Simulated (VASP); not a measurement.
# Pt3Pb (Pm-3m) in VASP: further runs

The runs below take Pt3Pb through single point, with r2SCAN.

All numbers are computed with VASP 6.6.1; they aren't measurements. Logs are shortened: lines on timing, memory, paths and dates and some standing lists are left out, and cuts for length are marked.

### 1 The cell of the first run

Symmetry: Pm-3m, No. 221, cubic system. The conventional cell has a = 3.923 Å, b = 3.923 Å, c = 3.923 Å, α = 90.00°, β = 90.00°, γ = 90.00°. Pt (site symmetry 4/mmm) has 8 Pt at 2.77 Å and 4 Pb at 2.77 Å within 3.7 Å. Pb (site symmetry m-3m) has 12 Pt at 2.77 Å within 3.7 Å.

### 2 Single point, r2SCAN (15.09 Å³/atom)

POSCAR reads:

```
Pt3Pb
1.0
    3.9225867704      0.0000000000      0.0000000000
    0.0000000000      3.9225867704      0.0000000000
    0.0000000000      0.0000000000      3.9225867704
Pt Pb
3 1
Direct
    0.0000000000      0.5000000000      0.5000000000
    0.5000000000      0.0000000000      0.5000000000
    0.5000000000      0.5000000000      0.0000000000
    0.0000000000      0.0000000000      0.0000000000
```

INCAR.step1 reads:

```
PREC = Accurate ; ENCUT = 520
ISMEAR = 0 ; SIGMA = 0.1
LREAL = False ; LASPH = True
NELM = 80 ; NBANDS = 30
GGA = PE ; ALGO = Normal
EDIFF = 1E-4 ; LWAVE = True
LCHARG = False
```

INCAR.step2 reads:

```
PREC = Accurate ; ENCUT = 520
EDIFF = 1E-6 ; ISMEAR = 0
SIGMA = 0.1 ; LREAL = False
LASPH = True ; NELM = 80
ALGO = Normal ; ISIF = 2
LWAVE = False ; LCHARG = False
METAGGA = R2SCAN ; LMIXTAU = True
NBANDS = 30 ; ISTART = 1
```

KPOINTS reads:

```
regular mesh
0
Gamma
  10 10 10
```

Potentials or basis: VASP PAW PBE potentials, release 64 (Pt, Pb_d).

On the command line:

```
$ cat potpaw_PBE.64/Pt/POTCAR potpaw_PBE.64/Pb_d/POTCAR > POTCAR
$ cp INCAR.step1 INCAR
$ mpirun -np 1 vasp_std > vasp.out
$ cp INCAR.step2 INCAR
$ mpirun -np 1 vasp_std > vasp.out
```

OUTCAR:

```text
PREC = Accurate
   ENCUT = 520
   EDIFF = 1E-6
   ISMEAR = 0
   LREAL = False
   LASPH = True
   NELM = 80
   ISIF = 2
   METAGGA = R2SCAN
   ISTART = 1

 ion  position               nearest neighbor table
   1  0.000  0.500  0.500-   2 2.77   3 2.77   4 2.77   3 2.77   4 2.77   2 2.77   4 2.77   4 2.77
                             2 2.77   3 2.77   3 2.77   2 2.77
   2  0.500  0.000  0.500-   1 2.77   3 2.77   4 2.77   3 2.77   4 2.77   1 2.77   3 2.77   3 2.77
                             1 2.77   4 2.77   4 2.77   1 2.77
   3  0.500  0.500  0.000-   1 2.77   2 2.77   4 2.77   1 2.77   2 2.77   2 2.77   4 2.77   2 2.77
                             1 2.77   4 2.77   1 2.77   4 2.77
   4  0.000  0.000  0.000-   1 2.77   2 2.77   3 2.77   1 2.77   2 2.77   1 2.77   3 2.77   1 2.77
                             2 2.77   3 2.77   2 2.77   3 2.77

  LATTYP: Found a simple cubic cell.
 ALAT       =     3.9225867704

  Lattice vectors:

 A1 = (   3.9225867704,   0.0000000000,   0.0000000000)
 A2 = (   0.0000000000,   3.9225867704,   0.0000000000)
 A3 = (   0.0000000000,   0.0000000000,   3.9225867704)

Analysis of symmetry for initial positions (statically):
=====================================================================
 Subroutine PRICEL returns:
 Original cell was already a primitive cell.

 Routine SETGRP: Setting up the symmetry group for a
 simple cubic supercell.

 Subroutine GETGRP returns: Found 48 space group operations
 (whereof 48 operations were pure point group operations)
 out of a pool of 48 trial point group operations.

The static configuration has the point symmetry O_h .

Analysis of symmetry for dynamics (positions and initial velocities):
=====================================================================
 Subroutine PRICEL returns:
 Original cell was already a primitive cell.

 Routine SETGRP: Setting up the symmetry group for a
 simple cubic supercell.

 Subroutine GETGRP returns: Found 48 space group operations
 (whereof 48 operations were pure point group operations)
 out of a pool of 48 trial point group operations.

The dynamic configuration has the point symmetry O_h .

 Subroutine INISYM returns: Found 48 space group operations
 (whereof 48 operations are pure point group operations),
 and found     1 'primitive' translations

----------------------------------------------------------------------------------------
[... 96 lines left out ...]
   NELM   =     80;   NELMIN=  2; NELMDL=  0     # of ELM steps
   EDIFF  = 0.1E-05   stopping-criterion for ELM
   LREAL  =      F    real-space projection
   EDIFFG = 0.1E-04   stopping-criterion for IOM
   NSW    =      0    number of steps for IOM
   IBRION =     -1    ionic relax: 0-MD 1-quasi-New 2-CG
   NFREE  =      0    steps in history (QN), initial steepest desc. (CG)
   ISIF   =      2    stress and relaxation
   ISYM   =      2    0-nonsym 1-usesym 2-fastsym
   POTIM  = 0.5000    time-step for ionic-motion
   TEBEG  =    0.0;   TEEND  =   0.0 temperature during run
   PSTRESS=    0.0 pullay stress
   NELECT =      44.0000    total number of electrons
   NUPDOWN=      -1.0000    fix difference up-down
   EMIN   =  10.00;   EMAX   =-10.00  energy-range for DOS
   EFERMI =   0.00;   METHOD = LEGACY
   ISMEAR =     0;   SIGMA  =   0.10  broadening in eV -4-tet -1-fermi 0-gaus
   EFERMI_NEDOS =   21; number of points for ismear=-14 and -15
   IALGO  =     38    algorithm
   IMIX   =      4    mixing-type and parameters
     AMIX     =   0.40;   BMIX     =  1.00
     AMIX_MAG =   1.60;   BMIX_MAG =  1.00
  volume/ion in A,a.u.               =      15.09       101.82
  Fermi-wavevector in a.u.,A,eV,Ry     =   1.473397  2.784317 29.536877  2.170899
  Thomas-Fermi vector in A             =   2.588295
   LORBIT       =      0    0 simple, 1 ext, 2 COOP (PROOUT), +10 PAW based schemes
   METAGGA = R2SCAN    functional components
   LHFCALC =     F    Hartree Fock is set to
   AEXX    =    0.0000 exact exchange contribution
   IVDW    =     0    specifies the selected vdW correction
   LEPSILON=     F    determine dielectric tensor
   LRPA    =     F    only Hartree local field effects (RPA)
 non-spin polarized calculation
 Gauss-broadening in eV      SIGMA  =   0.10
  energy-cutoff  :      520.00
  volume of cell :       60.36
 maximum number of plane-waves:      1647
 NGX is ok and might be reduce to    30
   NGX = 15   NGY = 15   NGZ = 15

 number of electron      44.0000001 magnetization

 Free energy of the ion-electron system (eV)
  ---------------------------------------------------
  ext. energy  EPLUGINS =         0.00000000
  ---------------------------------------------------
  free energy    TOTEN  =      -210.39977901 eV

  energy without entropy =     -210.39487241  energy(sigma->0) =     -210.39732571

 E-fermi :  13.1523     XC(G=0): -14.7752

 val. band max:       13.1365415907   @ k =   0.1000   0.1000   0.1000
 cond. band min:      13.1692313368   @ k =   0.1000   0.1000   0.0000
 fundamental gap:      0.0326897461
 Fermi energy:        13.1523081163

 k-point     1 :       0.0000    0.0000    0.0000
  band No.  band energies     occupation
      1      -5.3716      2.00000
      2      -5.3716      2.00000
      3      -5.2960      2.00000
      4      -5.2960      2.00000
      5      -5.2960      2.00000
      6      -0.8704      2.00000
[... 781 lines left out ...]
     29      22.3814      0.00000
     30      23.5219      0.00000

 [... further k-points ...]

------------------------ aborting loop because EDIFF is reached ----------------------------------------

  FORCE on cell =-STRESS in cart. coord.  units (eV):
  Direction    XX          YY          ZZ          XY          YZ          ZX
  --------------------------------------------------------------------------------------
  -------------------------------------------------------------------------------------
  Total       13.7052334     13.7052334     13.7052334      0.0000000      0.0000000      0.0000000
  in kB      363.8139454    363.8139454    363.8139454      0.0000000      0.0000000      0.0000000
  external PRESSURE =     363.8139454 kB  Pullay stress =       0.0000000 kB

 VOLUME and BASIS-vectors are now :
 -----------------------------------------------------------------------------
  energy-cutoff  :      520.00
  volume of cell :       60.36
      direct lattice vectors                 reciprocal lattice vectors
     3.922586770  0.000000000  0.000000000     0.254933812  0.000000000  0.000000000
     0.000000000  3.922586770  0.000000000     0.000000000  0.254933812  0.000000000
     0.000000000  0.000000000  3.922586770     0.000000000  0.000000000  0.254933812

 POSITION                                       TOTAL-FORCE (eV/Angst)
 -----------------------------------------------------------------------------------
      0.00000      1.96129      1.96129         0.000000      0.000000      0.000000
      1.96129      0.00000      1.96129         0.000000      0.000000      0.000000
      1.96129      1.96129      0.00000         0.000000      0.000000      0.000000
      0.00000      0.00000      0.00000         0.000000      0.000000      0.000000
 -----------------------------------------------------------------------------------
    total drift:                                0.000000      0.000000     -0.000000

  FREE ENERGIE OF THE ION-ELECTRON SYSTEM (eV)
  ---------------------------------------------------
  free  energy   TOTEN  =      -210.3997790066 eV

  energy  without entropy=     -210.3948724100  energy(sigma->0) =     -210.39732571
```

OUTCAR.step1:

```text
PREC = Accurate
   ENCUT = 520
   ISMEAR = 0
   LREAL = False
   LASPH = True
[... 1024 lines left out ...]
      0.00000      1.96129      1.96129         0.000000      0.000000      0.000000
      1.96129      0.00000      1.96129         0.000000      0.000000      0.000000
      1.96129      1.96129      0.00000         0.000000      0.000000      0.000000
      0.00000      0.00000      0.00000         0.000000      0.000000      0.000000
 -----------------------------------------------------------------------------------
    total drift:                                0.000000      0.000000     -0.000000

  FREE ENERGIE OF THE ION-ELECTRON SYSTEM (eV)
  ---------------------------------------------------
  free  energy   TOTEN  =       -21.0566284949 eV

  energy  without entropy=      -21.0516340949  energy(sigma->0) =      -21.05413129
```

OSZICAR.step1:

```text
N       E                     dE             d eps       ncg     rms          rms(c)
DAV:   1     0.427140505736E+03    0.42714E+03   -0.21584E+04  3374   0.171E+03
DAV:   2     0.114633199894E+02   -0.41568E+03   -0.39141E+03  3642   0.443E+02
DAV:   3    -0.208930708700E+02   -0.32356E+02   -0.31129E+02  3806   0.125E+02
DAV:   4    -0.217966020856E+02   -0.90353E+00   -0.90112E+00  3890   0.197E+01
DAV:   5    -0.218281681737E+02   -0.31566E-01   -0.31563E-01  4592   0.402E+00    0.227E+01
DAV:   6    -0.211905055915E+02    0.63766E+00   -0.11650E+00  3870   0.792E+00    0.122E+01
DAV:   7    -0.210645990046E+02    0.12591E+00   -0.20207E-01  4696   0.518E+00    0.322E+00
DAV:   8    -0.210574156591E+02    0.71833E-02   -0.11768E-02  4708   0.797E-01    0.206E-01
DAV:   9    -0.210566138171E+02    0.80184E-03   -0.35621E-03  4452   0.844E-01    0.598E-02
DAV:  10    -0.210566284949E+02   -0.14678E-04   -0.98072E-05  2354   0.131E-01
   1 F= -.21056628E+02 E0= -.21054131E+02  d E =-.499440E-02
```

It took 3.1 min on 1 thread of Intel Xeon Platinum 8488C (Sapphire Rapids), shared host; peak memory 0.23 GiB.

What came out:

| Quantity | Value |
| --- | --- |
| Free energy | -210.3998 eV |
| Pressure | 36.4 GPa |
| Band gap on the k mesh | zero (bands 22 and 23 overlap by 0.56 eV) |

Levels at points of the mesh, in eV from the Fermi level:
```csv
k point,band 20,band 21,band 22,band 23,band 24,band 25
"(0.00, 0.00, 0.00)",-1.36,-0.53,0.18,0.18,0.18,2.56
"(0.50, 0.00, 0.00)",-2.84,-1.38,0.18,1.73,4.68,4.68
"(0.50, 0.50, 0.00)",-2.52,-2.20,-1.74,1.09,1.09,5.58
"(0.50, 0.50, 0.50)",-2.32,-1.02,-0.38,-0.38,-0.38,0.44
```

Caveat: the cell stands under pressure; the PAW data sets were made with another functional, which shifts forces and pressure a little; spin-orbit coupling is left out, which moves the levels of the heavy elements.

### 3 Single point, r2SCAN (15.60 Å³/atom)

This run uses another cell than the first one, of 15.60 Å³/atom.

POSCAR reads:

```
Pt3Pb
1.0
    3.9666644684      0.0000000000      0.0000000000
    0.0000000000      3.9666644684      0.0000000000
    0.0000000000      0.0000000000      3.9666644684
Pt Pb
3 1
Direct
    0.0000000000      0.5000000000      0.5000000000
    0.5000000000      0.0000000000      0.5000000000
    0.5000000000      0.5000000000      0.0000000000
    0.0000000000      0.0000000000      0.0000000000
```

INCAR.step1 reads:

```
  ALGO = Normal
  EDIFF = 1E-4
  ENCUT = 520
  GGA = PE
  ISMEAR = 0
  LASPH = True
  LCHARG = False
  LREAL = False
  LWAVE = True
  NBANDS = 30
  NELM = 80
  PREC = Accurate
  SIGMA = 0.1
```

INCAR.step2 reads:

```
  ALGO = Normal
  EDIFF = 1E-7
  ENCUT = 520
  ISIF = 2
  ISMEAR = 0
  ISTART = 1
  LASPH = True
  LCHARG = False
  LMIXTAU = True
  LREAL = False
  LWAVE = False
  METAGGA = R2SCAN
  NBANDS = 30
  NELM = 80
  PREC = Accurate
  SIGMA = 0.1
```

KPOINTS reads:

```
k-points
0
Gamma
  10 10 10
```

Potentials or basis: VASP PAW PBE potentials, release 64 (Pt, Pb_d).

On the command line:

```
$ cat potpaw_PBE.64/Pt/POTCAR potpaw_PBE.64/Pb_d/POTCAR > POTCAR
$ cp INCAR.step1 INCAR
$ mpirun -np 1 vasp_std > vasp.out
$ cp INCAR.step2 INCAR
$ mpirun -np 1 vasp_std > vasp.out
```

It took 3.4 min on 1 thread of Intel Xeon Platinum 8488C (Sapphire Rapids), shared host; peak memory 0.23 GiB.

The run converged. Its results:

```
Free energy            : -210.7904 eV
Pressure               : 24.7 GPa
Band gap on the k mesh : zero (bands 22 and 23 overlap by 0.53 eV)
```

Levels at points of the mesh, in eV from the Fermi level:
```
           k point  band 19  band 20  band 21  band 22  band 23  band 24  band 25  band 26
(0.00, 0.00, 0.00)    -1.22    -1.22    -0.51     0.16     0.16     0.16     2.28     7.08
(0.50, 0.00, 0.00)    -2.74    -2.69    -1.32     0.16     1.60     4.57     4.57     6.10
(0.50, 0.50, 0.00)    -2.51    -2.38    -2.08    -1.68     1.04     1.04     5.46     7.91
(0.50, 0.50, 0.50)    -2.21    -2.21    -0.87    -0.36    -0.36    -0.36     0.30     4.14
```

Caveat: the cell stands under pressure; the PAW data sets were made with another functional, which shifts forces and pressure a little; spin-orbit coupling is left out, which moves the levels of the heavy elements.

### 4 Single point, r2SCAN (16.63 Å³/atom)

This run uses another cell than the first one, of 16.63 Å³/atom.

POSCAR reads:

```
Pt3Pb
1.0
    4.0519951168      0.0000000000      0.0000000000
    0.0000000000      4.0519951168      0.0000000000
    0.0000000000      0.0000000000      4.0519951168
Pt Pb
3 1
Direct
    0.0000000000      0.5000000000      0.5000000000
    0.5000000000      0.0000000000      0.5000000000
    0.5000000000      0.5000000000      0.0000000000
    0.0000000000      0.0000000000      0.0000000000
```

INCAR.step1 reads:

```
PREC = Accurate
ENCUT = 520
ISMEAR = 0
SIGMA = 0.1
LREAL = False
LASPH = True
NELM = 60
NBANDS = 30
GGA = PE
ALGO = Normal
EDIFF = 1E-4
LWAVE = True
LCHARG = False
```

INCAR.step2 reads:

```
PREC = Accurate
ENCUT = 520
EDIFF = 1E-6
ISMEAR = 0
SIGMA = 0.1
LREAL = False
LASPH = True
NELM = 60
ALGO = Normal
ISIF = 2
LWAVE = False
LCHARG = False
METAGGA = R2SCAN
LMIXTAU = True
NBANDS = 30
ISTART = 1
```

KPOINTS reads:

```
regular mesh
0
Gamma
  10 10 10
```

On the command line:

```
$ cat potpaw_PBE.64/Pt/POTCAR potpaw_PBE.64/Pb_d/POTCAR > POTCAR
$ cp INCAR.step1 INCAR
$ mpirun -np 1 vasp_std > vasp.out
$ cp INCAR.step2 INCAR
$ mpirun -np 1 vasp_std > vasp.out
```

Run time: 2.9 min. Hardware: 1 thread of Intel Xeon Platinum 8488C (Sapphire Rapids), shared host; peak memory 0.24 GiB.

Results (log left out):

```
Free energy            : -211.1853 eV
Pressure               : 7.1 GPa
Band gap on the k mesh : zero (bands 22 and 23 overlap by 0.47 eV)
```

Levels at points of the mesh, in eV from the Fermi level:
| k point | band 18 | band 19 | band 20 | band 21 | band 22 | band 23 | band 24 | band 25 | band 26 | band 27 |
| --- | --- | --- | --- | --- | --- | --- | --- | --- | --- | --- |
| (0.00, 0.00, 0.00) | -0.97 | -0.97 | -0.97 | -0.48 | 0.13 | 0.13 | 0.13 | 1.79 | 6.55 | 6.55 |
| (0.50, 0.00, 0.00) | -2.46 | -2.46 | -2.41 | -1.20 | 0.13 | 1.35 | 4.38 | 4.38 | 5.91 | 5.91 |
| (0.50, 0.50, 0.00) | -2.77 | -2.33 | -2.14 | -1.87 | -1.58 | 0.94 | 0.94 | 5.24 | 7.41 | 7.97 |
| (0.50, 0.50, 0.50) | -2.52 | -2.02 | -2.02 | -0.57 | -0.34 | -0.34 | -0.34 | 0.05 | 3.79 | 3.79 |

Caveat: the cell stands under pressure; the PAW data sets were made with another functional, which shifts forces and pressure a little; spin-orbit coupling is left out, which moves the levels of the heavy elements.

### 5 Summary

| cell | gap on the mesh (eV) | pressure (GPa) |
| --- | --- | --- |
| a = 3.923 Å, 4 atoms | none | 36.4 |
| a = 3.967 Å, 4 atoms | none | 24.7 |
| a = 4.052 Å, 4 atoms | none | 7.1 |

Alike in all rows: task single point; level r2SCAN; potentials or basis VASP PAW PBE potentials, release 64 (Pt, Pb_d); no spin polarisation; k mesh 10 × 10 × 10; cutoff (eV) 520; smearing gaussian 0.1 eV.

Caveats: the cell stands under pressure; the PAW data sets were made with another functional, which shifts forces and pressure a little; spin-orbit coupling is left out, which moves the levels of the heavy elements.

Total energies depend on the potentials used, so only differences within one code and one set of settings carry meaning.
